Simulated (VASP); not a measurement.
# CaC2 (I4/mmm) in VASP: settings compared

Aim: see how the results for CaC2 move with the level of theory and the settings. Levels: HSE06, HSE03. Tasks: band structure.

All numbers are computed with VASP 6.6.1; they aren't measurements. Logs are shortened: lines on timing, memory, paths and dates and some standing lists are left out, and cuts for length are marked.

## (1) Starting point

Symmetry: I4/mmm, No. 139, tetragonal system. The conventional cell has a = 3.869 Å, b = 3.869 Å, c = 6.404 Å, α = 90.00°, β = 90.00°, γ = 90.00°. Ca (site symmetry 4/mmm) has 10 C at 2.58 to 2.81 Å as nearest neighbours. C (site symmetry 4mm) is surrounded by 1 C at 1.25 Å.

The cell comes from a database or a generator and needn't be the stable form of this composition.

## (2) Band structure, HSE06

Input file POSCAR:

```
CaC2
1.0
   -1.9342985994      1.9342985994      3.2021112425
    1.9342985994     -1.9342985994      3.2021112425
    1.9342985994      1.9342985994     -3.2021112425
Ca C
1 2
Direct
    0.0000000000      0.0000000000      0.0000000000
    0.4021072800      0.4021072800      0.0000000000
    0.5978927200      0.5978927200      0.0000000000
```

Input file INCAR.step1:

```
PREC = Accurate
ENCUT = 520
EDIFF = 1E-5
ISMEAR = 0
SIGMA = 0.02
LREAL = False
LASPH = True
NELM = 60
ALGO = Normal
ISIF = 2
LWAVE = True
LCHARG = False
NBANDS = 16
GGA = PE
KPAR = 4
```

Input file INCAR.step2:

```
PREC = Accurate
ENCUT = 520
EDIFF = 1E-7
ISMEAR = 0
SIGMA = 0.02
LREAL = False
LASPH = True
NELM = 60
ALGO = Normal
ISIF = 2
LWAVE = False
LCHARG = False
GGA = PE
LHFCALC = True
HFSCREEN = 0.2
PRECFOCK = Fast
NBANDS = 16
ISTART = 1
KPAR = 4
```

Input file KPOINTS:

```
Automatic mesh
0
Gamma
  6 6 6
```

Input file KPOINTS_OPT:

```
path GXYSGZS1NPY1Z,XP
10
line-mode
reciprocal
 0.0000000000  0.0000000000  0.0000000000  G
 0.5000000000 -0.5000000000  0.0000000000  X

 0.5000000000 -0.5000000000  0.0000000000  X
 0.5000000000 -0.5000000000  0.1824501431  Y

 0.5000000000 -0.5000000000  0.1824501431  Y
 0.3412250715 -0.3412250715  0.3412250715  S

 0.3412250715 -0.3412250715  0.3412250715  S
 0.0000000000  0.0000000000  0.0000000000  G

 0.0000000000  0.0000000000  0.0000000000  G
 0.5000000000  0.5000000000 -0.5000000000  Z

 0.5000000000  0.5000000000 -0.5000000000  Z
 0.6587749285  0.3412250715 -0.3412250715  S1

 0.6587749285  0.3412250715 -0.3412250715  S1
 0.5000000000  0.0000000000  0.0000000000  N

 0.5000000000  0.0000000000  0.0000000000  N
 0.7500000000 -0.2500000000 -0.2500000000  P

 0.7500000000 -0.2500000000 -0.2500000000  P
 0.8175498569  0.1824501431 -0.5000000000  Y1

 0.8175498569  0.1824501431 -0.5000000000  Y1
 0.5000000000  0.5000000000 -0.5000000000  Z

 0.5000000000 -0.5000000000  0.0000000000  X
 0.7500000000 -0.2500000000 -0.2500000000  P
```

Potentials or basis: VASP PAW PBE potentials, release 64 (Ca_sv, C).

Launch:

```sh
$ cat potpaw_PBE.64/Ca_sv/POTCAR potpaw_PBE.64/C/POTCAR > POTCAR
$ cp INCAR.step1 INCAR
$ mpirun -np 4 vasp_std > vasp.out
$ cp INCAR.step2 INCAR
$ mpirun -np 4 vasp_std > vasp.out
```

OUTCAR:

```text
PREC = Accurate
   ENCUT = 520
   EDIFF = 1E-7
   ISMEAR = 0
   LREAL = False
   LASPH = True
   NELM = 60
   ISIF = 2
   GGA = PE
   LHFCALC = True
   HFSCREEN = 0.2
   PRECFOCK = Fast
   ISTART = 1

 ion  position               nearest neighbor table
   1  0.000  0.000  0.000-   2 2.58   3 2.58
   2  0.402  0.402  0.000-   3 1.25   1 2.58
   3  0.598  0.598  0.000-   2 1.25   1 2.58

  LATTYP: Found a body centered tetragonal cell.
 ALAT       =     3.8685971988
 C/A-ratio  =     1.6554379161

  Lattice vectors:

 A1 = (  -1.9342985994,   1.9342985994,   3.2021112425)
 A2 = (   1.9342985994,  -1.9342985994,   3.2021112425)
 A3 = (   1.9342985994,   1.9342985994,  -3.2021112425)

Analysis of symmetry for initial positions (statically):
=====================================================================
 Subroutine PRICEL returns:
 Original cell was already a primitive cell.

 Routine SETGRP: Setting up the symmetry group for a
 body centered tetragonal supercell.

 Subroutine GETGRP returns: Found 16 space group operations
 (whereof 16 operations were pure point group operations)
 out of a pool of 16 trial point group operations.

The static configuration has the point symmetry D_4h.

Analysis of symmetry for dynamics (positions and initial velocities):
=====================================================================
 Subroutine PRICEL returns:
 Original cell was already a primitive cell.

 Routine SETGRP: Setting up the symmetry group for a
 body centered tetragonal supercell.

 Subroutine GETGRP returns: Found 16 space group operations
 (whereof 16 operations were pure point group operations)
 out of a pool of 16 trial point group operations.

The dynamic configuration has the point symmetry D_4h.

 Subroutine INISYM returns: Found 16 space group operations
 (whereof 16 operations are pure point group operations),
 and found     1 'primitive' translations

----------------------------------------------------------------------------------------

                                     Primitive cell

  volume of cell :      47.9229

  direct lattice vectors                    reciprocal lattice vectors
    -1.934298599  1.934298599  3.202111243     0.000000000  0.258491631  0.156146980
     1.934298599 -1.934298599  3.202111243     0.258491631  0.000000000  0.156146980
     1.934298599  1.934298599 -3.202111243     0.258491631  0.258491631  0.000000000

  length of vectors
     4.211477004  4.211477004  4.211477004     0.301993051  0.301993051  0.365562370

  position of ions in fractional coordinates (direct lattice)
     0.000000000  0.000000000  0.000000000
     0.402107280  0.402107280  0.000000000
     0.597892720  0.597892720  0.000000000

  ion indices of the primitive-cell ions
   primitive index   ion index
                 1           1
                 2           2
                 3           3

----------------------------------------------------------------------------------------

 KPOINTS: Automatic mesh

Automatic generation of k-mesh.
 Grid dimensions read from file:
 generate k-points for:    6    6    6

 Generating k-lattice:

  Cartesian coordinates                     Fractional coordinates (reciprocal lattice)
     0.000000000  0.043081939  0.026024497     0.166666667  0.000000000 -0.000000000
     0.043081939  0.000000000  0.026024497     0.000000000  0.166666667 -0.000000000
     0.043081939  0.043081939  0.000000000     0.000000000  0.000000000  0.166666667

  Length of vectors
     0.050332175  0.050332175  0.060927062

  Shift w.r.t. Gamma in fractional coordinates (k-lattice)
     0.000000000  0.000000000  0.000000000

 Subroutine IBZKPT returns following result:
 ===========================================

 Found     30 irreducible k-points:

 Following reciprocal coordinates:
            Coordinates               Weight
  0.000000  0.000000  0.000000      1.000000
  0.166667  0.000000  0.000000      8.000000
  0.333333 -0.000000  0.000000      8.000000
  0.500000 -0.000000  0.000000      4.000000
  0.166667  0.166667 -0.000000      8.000000
  0.333333  0.166667  0.000000     16.000000
[... 16 lines left out ...]
 -0.333333 -0.333333  0.166667      8.000000
 -0.166667 -0.333333  0.166667      8.000000
 [... further k-points ...]
   k-points           NKPTS =     30   k-points in BZ     NKDIM =    216   number of bands    NBANDS=     16
   number of dos      NEDOS =    301   number of ions     NIONS =      3
   total plane-waves  NPLWV =  32768
   dimension x,y,z NGX =    32 NGY =   32 NGZ =   32
   dimension x,y,z NGXF=    64 NGYF=   64 NGZF=   64
   ions per type =               1   2
   NGX,Y,Z   is equivalent  to a cutoff of  12.63, 12.63, 12.63 a.u.
   NGXF,Y,Z  is equivalent  to a cutoff of  25.26, 25.26, 25.26 a.u.
 SYSTEM =  unknown system
   PREC   = accura    normal or accurate (medium, high low for compatibility)
   ISTART =      1    job   : 0-new  1-cont  2-samecut
   ICHARG =      0    charge: 1-file 2-atom 10-const
   ISPIN  =      1    spin polarized calculation?
   LNONCOLLINEAR =      F non collinear calculations
   LSORBIT =      F    spin-orbit coupling
   LASPH  =      T    aspherical Exc in radial PAW
   ENCUT  =  520.0 eV  38.22 Ry    6.18 a.u.   7.83  7.83  7.83*2*pi/ulx,y,z
   NELM   =     60;   NELMIN=  2; NELMDL=  0     # of ELM steps
   EDIFF  = 0.1E-06   stopping-criterion for ELM
   LREAL  =      F    real-space projection
   EDIFFG = 0.1E-05   stopping-criterion for IOM
   NSW    =      0    number of steps for IOM
   IBRION =     -1    ionic relax: 0-MD 1-quasi-New 2-CG
   NFREE  =      0    steps in history (QN), initial steepest desc. (CG)
   ISIF   =      2    stress and relaxation
   ISYM   =      3    0-nonsym 1-usesym 2-fastsym
   POTIM  = 0.5000    time-step for ionic-motion
   TEBEG  =    0.0;   TEEND  =   0.0 temperature during run
   PSTRESS=    0.0 pullay stress
   NELECT =      18.0000    total number of electrons
   NUPDOWN=      -1.0000    fix difference up-down
   EMIN   =  10.00;   EMAX   =-10.00  energy-range for DOS
   EFERMI =   0.00;   METHOD = LEGACY
   ISMEAR =     0;   SIGMA  =   0.02  broadening in eV -4-tet -1-fermi 0-gaus
   EFERMI_NEDOS =   21; number of points for ismear=-14 and -15
   IALGO  =     38    algorithm
   IMIX   =      1    mixing-type and parameters
[... 6 lines left out ...]
   GGA     = PE    functional components
   LHFCALC =     T    Hartree Fock is set to
   PRECFOCK=fast      Normal, Fast or Accurate (Low or Medium for compatibility)
   ENCUT4O =  -1.0   cutoff for four orbital integrals eV
   NKREDX  =     1    reduce k-point grid by
   NKREDY  =     1    reduce k-point grid by
   NKREDZ  =     1    reduce k-point grid by
   AEXX    =    0.2500 exact exchange contribution
   HFSCREEN=    0.2000 screening length (either q_TF or 0.3 A-1)
   HFSCREENC=   0.2000 screening length for correlation (either q_TF or 0.3 A-1)
   ENCUTFOCK=  -1.0 apply spherical cutoff to Coloumb kernel
   IVDW    =     0    specifies the selected vdW correction
   LEPSILON=     F    determine dielectric tensor
   LRPA    =     F    only Hartree local field effects (RPA)
 non-spin polarized calculation
 Gauss-broadening in eV      SIGMA  =   0.02
  energy-cutoff  :      520.00
  volume of cell :       47.92
 maximum number of plane-waves:      1302
  NGX = 20; NGY = 20; NGZ = 20

 number of electron      18.0000001 magnetization

 Free energy of the ion-electron system (eV)
  ---------------------------------------------------
  ext. energy  EPLUGINS =         0.00000000
  ---------------------------------------------------
  free energy    TOTEN  =       -23.06941410 eV

  energy without entropy =      -23.06941410  energy(sigma->0) =      -23.06941410

 E-fermi :   0.6772     XC(G=0):  -7.7915

 val. band max:        0.5531005007   @ k =   0.5000   0.5000   0.5000
 cond. band min:       3.1733804547   @ k =   0.5000   0.5000   0.0000
 fundamental gap:      2.6202799540
 Fermi energy:         0.6771598380

 k-point     1 :       0.0000    0.0000    0.0000
  band No.  band energies     occupation
      1     -41.0803      2.00000
      2     -20.6189      2.00000
      3     -20.6189      2.00000
      4     -20.5091      2.00000
      5     -13.5620      2.00000
      6      -2.3611      2.00000
[... 8 lines left out ...]
     15      12.1602      0.00000
     16      12.1602      0.00000

 k-point     2 :       0.1667    0.0000    0.0000
  band No.  band energies     occupation
      1     -41.0776      2.00000
      2     -20.6614      2.00000
      3     -20.6174      2.00000
      4     -20.5206      2.00000
      5     -13.4410      2.00000
      6      -3.0051      2.00000
[... 8 lines left out ...]
     15      11.3277      0.00000
     16      11.7247      0.00000

 k-point     3 :       0.3333   -0.0000    0.0000
  band No.  band energies     occupation
      1     -41.0720      2.00000
      2     -20.7483      2.00000
      3     -20.6146      2.00000
      4     -20.5387      2.00000
      5     -13.1942      2.00000
      6      -3.7029      2.00000
[... 8 lines left out ...]
     15      10.0539      0.00000
     16      10.4642      0.00000

 k-point     4 :       0.5000   -0.0000    0.0000
  band No.  band energies     occupation
      1     -41.0693      2.00000
      2     -20.7914      2.00000
      3     -20.6131      2.00000
      4     -20.5466      2.00000
      5     -13.0678      2.00000
      6      -3.9888      2.00000
[... 8 lines left out ...]
     15      10.3139      0.00000
     16      10.7890      0.00000

 k-point     5 :       0.1667    0.1667   -0.0000
  band No.  band energies     occupation
      1     -41.0742      2.00000
      2     -20.6751      2.00000
      3     -20.6471      2.00000
      4     -20.5366      2.00000
      5     -13.3201      2.00000
      6      -3.5900      2.00000
[... 8 lines left out ...]
     15      10.0656      0.00000
     16      11.6221      0.00000

 k-point     6 :       0.3333    0.1667    0.0000
  band No.  band energies     occupation
      1     -41.0693      2.00000
      2     -20.7420      2.00000
      3     -20.6485      2.00000
      4     -20.5495      2.00000
      5     -13.1508      2.00000
      6      -3.8605      2.00000
[... 8 lines left out ...]
     15      10.3616      0.00000
     16      10.8181      0.00000
[... 267 lines left out ...]
 k-point    21 :      -0.3333    0.5000    0.1667
  band No.  band energies     occupation
      1     -41.0676      2.00000
      2     -20.7387      2.00000
      3     -20.6540      2.00000
      4     -20.5780      2.00000
      5     -13.1134      2.00000
      6      -3.7816      2.00000
[... 8 lines left out ...]
     15      10.3118      0.00000
     16      10.8336      0.00000

 k-point    22 :      -0.1667    0.5000    0.1667
  band No.  band energies     occupation
      1     -41.0697      2.00000
      2     -20.7555      2.00000
      3     -20.6215      2.00000
      4     -20.5681      2.00000
      5     -13.1184      2.00000
      6      -4.0200      2.00000
[... 8 lines left out ...]
     15      10.0785      0.00000
     16      10.2186      0.00000

 k-point    23 :      -0.3333   -0.3333    0.1667
  band No.  band energies     occupation
      1     -41.0708      2.00000
      2     -20.6820      2.00000
      3     -20.6631      2.00000
      4     -20.5795      2.00000
      5     -13.2080      2.00000
      6      -4.0991      2.00000
[... 8 lines left out ...]
     15      10.0694      0.00000
     16      10.6936      0.00000

 k-point    24 :      -0.1667   -0.3333    0.1667
  band No.  band energies     occupation
      1     -41.0741      2.00000
      2     -20.6774      2.00000
      3     -20.6277      2.00000
      4     -20.5630      2.00000
      5     -13.3115      2.00000
      6      -3.9973      2.00000
[... 8 lines left out ...]
     15      10.2573      0.00000
     16      10.6400      0.00000

 [... further k-points ...]

------------------------ aborting loop because EDIFF is reached ----------------------------------------

  FORCE on cell =-STRESS in cart. coord.  units (eV):
  Direction    XX          YY          ZZ          XY          YZ          ZX
  --------------------------------------------------------------------------------------
  -------------------------------------------------------------------------------------
  Total        0.1537893      0.1537893     -0.3776360      0.0000000      0.0000000      0.0000000
  in kB        5.1415416      5.1415416    -12.6252668      0.0000000      0.0000000      0.0000000
  external PRESSURE =      -0.7807279 kB  Pullay stress =       0.0000000 kB

 VOLUME and BASIS-vectors are now :
 -----------------------------------------------------------------------------
  energy-cutoff  :      520.00
  volume of cell :       47.92
      direct lattice vectors                 reciprocal lattice vectors
    -1.934298599  1.934298599  3.202111243     0.000000000  0.258491631  0.156146980
     1.934298599 -1.934298599  3.202111243     0.258491631  0.000000000  0.156146980
     1.934298599  1.934298599 -3.202111243     0.258491631  0.258491631  0.000000000

 POSITION                                       TOTAL-FORCE (eV/Angst)
 -----------------------------------------------------------------------------------
      0.00000      0.00000      0.00000        -0.000000     -0.000000     -0.000000
      0.00000      0.00000      2.57518         0.000000      0.000000      0.263340
      0.00000      0.00000      3.82904        -0.000000     -0.000000     -0.263340
 -----------------------------------------------------------------------------------
    total drift:                               -0.000000     -0.000000      0.000000

  FREE ENERGIE OF THE ION-ELECTRON SYSTEM (eV)
  ---------------------------------------------------
  free  energy   TOTEN  =       -23.0694141032 eV

  energy  without entropy=      -23.0694141032  energy(sigma->0) =      -23.06941410
```

Run time: 46 min. Hardware: 4 MPI ranks of Intel Xeon 6975P-C (Granite Rapids), shared host; peak memory 0.38 GiB.

Results:

| Property | Result |
| --- | --- |
| Free energy | -23.0694 eV |
| Pressure | -0.1 GPa |
| Largest force | 0.263 eV/Å |
| Band gap on the k mesh | 2.62 eV, indirect (least direct gap 3.77 eV) |
| Band gap along the path | 2.62 eV, indirect (least direct gap 3.77 eV) |

Forces in eV/Å, atoms in the order of the input:
```
Ca   0.000  0.000  0.000
C    0.000  0.000  0.263
C    0.000  0.000 -0.263
```

Levels at the corners of the path, in eV from the valence-band top:
```csv
point,band 7,band 8,band 9,band 10,band 11,band 12
Γ,-2.42,-0.69,-0.69,4.79,4.79,6.08
X,-2.64,-1.37,-1.15,2.62,7.75,8.49
X,-2.64,-1.37,-1.15,2.62,7.75,8.49
Y,-2.38,-2.00,-0.66,4.33,8.03,8.06
Y,-2.38,-2.00,-0.66,4.33,8.03,8.06
S,-2.63,-1.59,-0.41,6.65,7.15,8.07
S,-2.63,-1.59,-0.41,6.65,7.15,8.07
Γ,-2.42,-0.69,-0.69,4.79,4.79,6.08
Γ,-2.42,-0.69,-0.69,4.79,4.79,6.08
Z,-1.39,-1.39,0.00,4.79,7.40,8.32
Z,-1.39,-1.39,0.00,4.79,7.40,8.32
S1,-2.63,-1.59,-0.41,6.65,7.15,8.07
S1,-2.63,-1.59,-0.41,6.65,7.15,8.07
N,-2.27,-1.59,-0.90,6.38,7.66,8.05
N,-2.27,-1.59,-0.90,6.38,7.66,8.05
P,-2.16,-2.16,-0.47,4.83,4.83,8.79
P,-2.16,-2.16,-0.47,4.83,4.83,8.79
Y1,-2.38,-2.00,-0.66,4.33,8.03,8.06
Y1,-2.38,-2.00,-0.66,4.33,8.03,8.06
Z,-1.39,-1.39,0.00,4.79,7.40,8.32
X,-2.64,-1.37,-1.15,2.62,7.75,8.49
P,-2.16,-2.16,-0.47,4.83,4.83,8.79
```

Caveat: the standard files for N, O and F lose accuracy on very short bonds; the PAW data sets were made with another functional, which shifts forces and pressure a little.

## (3) Band structure, HSE03

POSCAR is that of step 2.

INCAR.step1 is that of step 2.

INCAR.step2: that of step 2 with these lines changed.

```diff
@@ -14,3 +14,3 @@
 LHFCALC = True
-HFSCREEN = 0.2
+HFSCREEN = 0.3
 PRECFOCK = Fast
```

KPOINTS is that of step 2.

KPOINTS_OPT is that of step 2.

Potentials or basis: VASP PAW PBE potentials, release 64 (Ca_sv, C).

Launch:

```sh
$ cat potpaw_PBE.64/Ca_sv/POTCAR potpaw_PBE.64/C/POTCAR > POTCAR
$ cp INCAR.step1 INCAR
$ mpirun -np 4 vasp_std > vasp.out
$ cp INCAR.step2 INCAR
$ mpirun -np 4 vasp_std > vasp.out
```

Run time: 42 min. Hardware: 4 MPI ranks of Intel Xeon 6975P-C (Granite Rapids), shared host; peak memory 0.38 GiB.

Results (log left out):

- Free energy: -22.5962 eV
- Pressure: 0.0 GPa
- Largest force: 0.217 eV/Å
- Band gap on the k mesh: 2.35 eV, indirect (least direct gap 3.49 eV)
- Band gap along the path: 2.35 eV, indirect (least direct gap 3.49 eV)

Forces in eV/Å, atoms in the order of the input:
```
Ca   0.000  0.000  0.000
C    0.000  0.000  0.217
C    0.000  0.000 -0.217
```

Stress tensor (GPa, compression positive):
```
 0.56  0.00  0.00
 0.00  0.56  0.00
 0.00  0.00 -1.10
```

Levels at the corners of the path, in eV from the valence-band top:
```
point  band 6  band 7  band 8  band 9  band 10  band 11  band 12  band 13
    Γ   -2.88   -2.43   -0.71   -0.71     4.49     4.49     5.79     6.56
    X   -3.31   -2.62   -1.38   -1.13     2.35     7.43     8.18     9.11
    X   -3.31   -2.62   -1.38   -1.13     2.35     7.43     8.18     9.11
    Y   -3.96   -2.36   -1.99   -0.65     4.05     7.70     7.75     8.33
    Y   -3.96   -2.36   -1.99   -0.65     4.05     7.70     7.75     8.33
    S   -4.41   -2.61   -1.59   -0.41     6.36     6.84     7.74     8.63
    S   -4.41   -2.61   -1.59   -0.41     6.36     6.84     7.74     8.63
    Γ   -2.88   -2.43   -0.71   -0.71     4.49     4.49     5.79     6.56
    Γ   -2.88   -2.43   -0.71   -0.71     4.49     4.49     5.79     6.56
    Z   -4.88   -1.40   -1.40    0.00     4.51     7.12     8.00     8.46
    Z   -4.88   -1.40   -1.40    0.00     4.51     7.12     8.00     8.46
   S1   -4.41   -2.61   -1.59   -0.41     6.36     6.84     7.74     8.63
   S1   -4.41   -2.61   -1.59   -0.41     6.36     6.84     7.74     8.63
    N   -4.51   -2.26   -1.59   -0.89     6.08     7.35     7.73     8.04
    N   -4.51   -2.26   -1.59   -0.89     6.08     7.35     7.73     8.04
    P   -3.77   -2.15   -2.15   -0.47     4.54     4.54     8.46     8.93
    P   -3.77   -2.15   -2.15   -0.47     4.54     4.54     8.46     8.93
   Y1   -3.96   -2.36   -1.99   -0.65     4.05     7.70     7.75     8.33
   Y1   -3.96   -2.36   -1.99   -0.65     4.05     7.70     7.75     8.33
    Z   -4.88   -1.40   -1.40    0.00     4.51     7.12     8.00     8.46
    X   -3.31   -2.62   -1.38   -1.13     2.35     7.43     8.18     9.11
    P   -3.77   -2.15   -2.15   -0.47     4.54     4.54     8.46     8.93
```

Caveat: the standard files for N, O and F lose accuracy on very short bonds; the PAW data sets were made with another functional, which shifts forces and pressure a little.
